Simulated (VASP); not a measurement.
# ZnSe: G0W0 on PBE, by volume over the given one and cell

ZnSe, F-43m (no. 216), 2 atoms in the cell. PBE, GW; PAW potentials Se_GW, Zn_GW (PBE set).

| Volume over the given one | Cell | Quasiparticle gap on the mesh (eV) | Gap of the starting point on the mesh (eV) | Quasiparticle gap at the zone centre (eV) | Starting gap at the zone centre (eV) | Gap correction (eV) | Time (s) |
|---|---|---|---|---|---|---|---|
| 0.94 | scale = 0.94 | 2.71 | 1.53 | 2.71 | 1.53 | 1.19 | 38 |
| 0.97 | scale = 0.97 | 2.55 | 1.40 | 2.55 | 1.40 | 1.15 | 37 |
| 1 | as given | 2.40 | 1.27 | 2.40 | 1.27 | 1.12 | 27 |
| 1.03 | scale = 1.03 | 2.25 | 1.15 | 2.25 | 1.15 | 1.09 | 26 |

Limits: the dielectric constant isn't converged on this mesh.

## Input of the first row

INCAR.step1:
```
ALGO = Normal
EDIFF = 1E-8
ENCUT = 300
GGA = PE
ISMEAR = 0
KPAR = 4
LASPH = T
LCHARG = F
LREAL = F
LWAVE = T
NELM = 150
PREC = Accurate
SIGMA = 0.05
```

INCAR.step2, as INCAR.step1 but for:
```
- ALGO = Normal
- NELM = 150
+ ALGO = Exact
+ ISTART = 1
+ LOPTICS = T
+ NBANDS = 204
+ NELM = 1
```

INCAR.step3:
```
ALGO = EVGW0
ENCUT = 300
ENCUTGW = 160
GGA = PE
ISMEAR = 0
ISTART = 1
KPAR = 4
LASPH = T
LCHARG = F
LREAL = F
LWAVE = F
NBANDS = 204
NBANDSGW = 13
NELMGW = 1
NOMEGA = 48
PREC = Accurate
PRECFOCK = Fast
SIGMA = 0.05
```

KPOINTS:
```
k-points
0
Gamma
  4 4 4
```

POSCAR:
```
ZnSe
1.0
    0.0000000000      2.7759511149      2.7759511149
    2.7759511149      0.0000000000      2.7759511149
    2.7759511149      2.7759511149      0.0000000000
Se Zn
1 1
Direct
    0.7500000000      0.7500000000      0.7500000000
    0.0000000000      0.0000000000      0.0000000000
```

Commands (each step's output is kept before the next begins):
```
cat potpaw_PBE.64/Se_GW/POTCAR potpaw_PBE.64/Zn_GW/POTCAR > POTCAR
cp INCAR.step1 INCAR
mpirun -np 4 vasp_std > vasp.out
cp INCAR.step2 INCAR
mpirun -np 4 vasp_std > vasp.out
cp INCAR.step3 INCAR
mpirun -np 4 vasp_std > vasp.out
```

VASP 6.6.1 took 38 s on 4 cores (Intel Xeon 6975P-C (Granite Rapids)), a shared host.
